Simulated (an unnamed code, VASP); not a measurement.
# Cross-check of IF between VASP and the unnamed code, part 2 of 2

Aim: how closely do two programs agree when they are given the same cell, functional and k mesh? The cell is taken from a series of runs on this material, whose earlier steps may have relaxed, scaled, displaced or heated it; both programs get it as it stands.

VASP 6.6.1 and the unnamed code.

So far. Step 5 (VASP: single point, PBE, pair 2): The run ends at a pressure of -0.18 GPa, with forces up to 0.038 eV/Å.

**8. VASP: single point, LDA**

Level of this step: LDA; plane waves and PAW (I, F) (VASP).

A single point takes one fixed geometry, so differences don't come from the geometry; what else differs is listed under the comparison.

INCAR reads:

```
SYSTEM = IF
PREC = Accurate
ENCUT = 520
EDIFF = 1E-06
NELM = 120
ISMEAR = 0
SIGMA = 0.01
LREAL = .FALSE.
ALGO = Normal
GGA = CA
NBANDS = 20
LORBIT = 11
LWAVE = .FALSE.
LCHARG = .FALSE.
ISIF = 2
LASPH = .TRUE.
GGA_COMPAT = .FALSE.
EFERMI = MIDGAP
KPAR = 2
```

POSCAR reads:

```
IF
1.0
    4.1101175096     -2.4079266818      0.0000000000
    4.1101175096      2.4079266818      0.0000000000
    0.0000000000      0.0000000000      7.6907052466
I F
2 2
Direct
    0.0000852279      0.9999147721      0.1249329769
    0.9999147721      0.0000852279      0.6249329769
    0.2103720689      0.7896279311      0.8750670231
    0.7896279311      0.2103720689      0.3750670231
```

KPOINTS reads:

```
Automatic mesh
0
Gamma
6 6 3
0 0 0
```

PAW data sets: I and F (LDA family, release 64).

Run with:

```sh
> mpirun -np 2 vasp_std
```

Numbers of over 12 decimals in the logs are rounded to 6 here.

Log:

```text
[banner, memory and clock lines left out]
running    2 mpi-ranks, on    1 nodes
[...]
LDA part: xc-table for (Slater(with rela. corr.)+CA(PZ))
 , standard interpolation
 POSCAR, INCAR and KPOINTS ok, starting setup
[...]
entering main loop
       N       E                     dE             d eps       ncg     rms          rms(c)
DAV:   1     0.196448684327E+03    0.19645E+03   -0.11643E+04  1040   0.113E+03
DAV:   2     0.462502861002E+01   -0.19182E+03   -0.18794E+03  1456   0.242E+02
DAV:   3    -0.123350140817E+02   -0.16960E+02   -0.16898E+02  1336   0.815E+01
DAV:   4    -0.125505687881E+02   -0.21555E+00   -0.21549E+00  1380   0.101E+01
[...]
DAV:  12    -0.111317421777E+02   -0.17580E-05   -0.26336E-05  1184   0.343E-02    0.889E-02
DAV:  13    -0.111317291956E+02    0.12982E-04   -0.66239E-05  1156   0.700E-02    0.531E-03
DAV:  14    -0.111317298435E+02   -0.64789E-06   -0.51004E-06  1112   0.175E-02
   1 F= -.11131730E+02 E0= -.11131730E+02  d E =0.000000E+00
```

OUTCAR, selected parts (step 8):

```text
  Total       -0.7373866     -1.7723155     -4.2302808      0.0000000      0.0000000      0.0000000
  in kB       -7.7609016    -18.6533981    -44.5231740      0.0000000      0.0000000      0.0000000
  external PRESSURE =     -23.6458245 kB  Pullay stress =       0.0000000 kB

 POSITION                                       TOTAL-FORCE (eV/Angst)
 -----------------------------------------------------------------------------------
      4.11012      2.40752      0.96082         0.000000      0.000596      0.001656
      4.11012     -2.40752      4.80618         0.000000     -0.000596      0.001656
      4.11012      1.39481      6.72988         0.000000      0.430104     -0.001656
      4.11012     -1.39481      2.88453         0.000000     -0.430104     -0.001656
 -----------------------------------------------------------------------------------
    total drift:                               -0.000000     -0.000000     -0.000006

  FREE ENERGIE OF THE ION-ELECTRON SYSTEM (eV)
  ---------------------------------------------------
  free  energy   TOTEN  =       -11.1317298435 eV

  energy  without entropy=      -11.1317298435  energy(sigma->0) =      -11.13172984

[... 2 parts as in an earlier step ...]

[... 1 further part left out ...]
[key lines of the parts left out:]
E-fermi :  -0.7080
```

The run ends at a pressure of -2.36 GPa, with forces up to 0.43 eV/Å.

**9. The unnamed code: single point, LDA**

The same cell, functional (in two slightly different forms) and mesh now go to the unnamed code, which takes its cutoff from its data sets.

The cell is taken from a series of runs on this material, whose earlier steps may have relaxed, scaled, displaced or heated it; both programs get it as it stands.

input.yaml reads:

```yaml
crystal:
  lattice:
    - [4.1101175096, -2.4079266818, 0.0]
    - [4.1101175096, 2.4079266818, 0.0]
    - [0.0, 0.0, 7.6907052466]
  atoms:
    - { symbol: I, position: [1.0000852279, -8.52279e-05, 0.1249329769] }
    - { symbol: I, position: [-8.52279e-05, 1.0000852279, 0.6249329769] }
    - { symbol: F, position: [0.2103720689, 0.7896279311, 0.8750670231] }
    - { symbol: F, position: [0.7896279311, 0.2103720689, 0.3750670231] }
kpoints:
  mp_grid: { grid: [6, 6, 3] }
scf:
  occupations: { method: fixed }
hamiltonian:
  xc: lda
  pseudopotentials: { kind: paw }
output:
  optics:
    e_range: [0, 25]
    de: 0.05
    sigma: 0.1
    nscf_kmesh: { grid: [7, 7, 4] }
    bands: auto
```

Run with:

```sh
> dft run input.yaml --threads 2 --pin off --max-ram 5120MiB --backend cpu --events-out ev --progress --plain --runs-dir out
```

Log:

```text
[...]
Crystal: 4 atoms, lattice volume = 152.228 Å³
Basis set: ecut = 420 eV, 2929 PW (Γ)
Bands: 29, of which v1, the nominal top of the filled ones, is band 24 counted from 1 (23 counted from 0)
Symmetry: 4 space group operations
[...]
k-points: 26 of 108 (time reversal used)
[...]
--- Band table (eV; the first three rows and the last of 26) ---
  k-point 0: bands = [... 20 lower, -0.2544, 0.1535, 0.3139, 0.5222, 1.2291, 3.9835, 5.3252, 7.0610, ... 1 higher]
  k-point 1: bands = [... 20 lower, -0.1245, 0.1431, 0.2521, 0.4359, 1.9579, 3.2776, 5.8214, 6.6174, ... 1 higher]
  k-point 2: bands = [... 20 lower, -0.3286, 0.0211, 0.2157, 0.4216, 1.2272, 3.9479, 5.7801, 7.6303, ... 1 higher]
  k-point 25: bands = [... 20 lower, -0.5625, -0.3251, -0.1997, 0.0544, 2.0944, 3.3339, 7.3494, 7.7289, ... 1 higher]
[key lines of the parts left out:]
SCF converged after 10 iterations
Free energy (F): -16295.972921 eV
Fermi energy:    0.522239 eV
```

Elapsed: 6.1 min, on 2 threads of Arm Neoverse V2, shared host.

**10. Differences**

What differs besides the data sets and the points named for the pairs above, as far as they apply: the two LDA forms differ slightly; the data sets hold 48 valence electrons in the unnamed code (on its default PAW (the set named soft_2) files) and 28 in VASP; VASP's log shows a relativistic correction to its local exchange, the unnamed code's none. Total energies have different zeros and are not compared.

The two programs side by side:

```csv
quantity,unnamed code,VASP,difference
gap on the k mesh (eV),0.705,0.705,0.000
```

A gap on the mesh is an upper bound, since the band edges may lie between its points.

**11. Outcome**

- difference in gap on the k mesh (single point, PBE, pair 1): -0.011 eV
- difference in gap on the k mesh (single point, PBE, pair 2): -0.011 eV
- difference in gap on the k mesh (single point, LDA): 3.4e-4 eV

The difference in gap on the k mesh is -0.011 eV (single point, PBE, pair 2), within the 0.08 eV picked in this series as the mark of a large difference. The data sets hold unlike numbers of valence electrons (48 in the unnamed code and 28 in VASP), so part of the differences may come from the potentials. 1 further pair of this series is not shown here. How closely two codes agree says nothing of how well the functional describes the real material.

[Lines on the potential files, build, host, timing and source positions are cut from VASP's logs without a mark.]

[Logs are printed without paths, hosts, clocks, repeated set-up lines and the standing remarks that a program may print on its own settings, such as how far it seeks lower states.]

[Hosts, paths, dates, database ids (printed as entryN), source tags and the programs' standing remarks are cut or masked in the printed files.]

[VASP runs that did not converge can be left out without a line of their own.]
